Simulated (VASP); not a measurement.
Input of a VASP 6.6.1 run:

Contents of INCAR:

```
  PREC = Accurate
  ENCUT = 600
  EDIFF = 1E-6
  ISMEAR = -1
  SIGMA = 0.05
  LREAL = False
  LASPH = True
  NELM = 100
  ALGO = Fast
  ISIF = 3
  LWAVE = False
  LCHARG = False
  ISPIN = 2
  MAGMOM = 0 0 0 1 1
  LORBIT = 11
  LMAXMIX = 6
  GGA = PS
  IBRION = 2
  NSW = 40
  EDIFFG = -0.01
  PSTRESS = 20
```

KPOINTS

```
regular mesh
0
Gamma
  7 7 7
```

File POSCAR:

```
LaNi2As2
1.0
   -2.0553376152      2.0553376152      5.0182108307
    2.0553376152     -2.0553376152      5.0182108307
    2.0553376152      2.0553376152     -5.0182108307
La As Ni
1 2 2
Direct
    0.0000000000      0.0000000000      0.0000000000
    0.3618391400      0.3618391400      0.0000000000
    0.6381608600      0.6381608600      0.0000000000
    0.7500000000      0.2500000000      0.5000000000
    0.2500000000      0.7500000000      0.5000000000
```

Potentials or basis: VASP PAW PBE potentials, release 64 (La, As, Ni).

Launch:

```console
$ cat potpaw_PBE.64/La/POTCAR potpaw_PBE.64/As/POTCAR potpaw_PBE.64/Ni/POTCAR > POTCAR
$ mpirun -np 1 vasp_std > vasp.out
```

(1) Predict the space group after relaxing (to 0.05 Å).

(2) What does it give for the relaxed volume?

Results:

(1) I4/mmm (No. 139).

(2) 16.47 Å³/atom.

Caveat: the cell is relaxed towards a set pressure, so the enthalpy falls and the energy may rise; the PAW data sets were made with another functional, which shifts forces and pressure a little.

The PBEsol cell relaxation behind this (5 atoms in its input) took 25 min on one MPI rank of Intel Xeon 6975P-C (Granite Rapids). The host was shared with other jobs, which can slow a run.
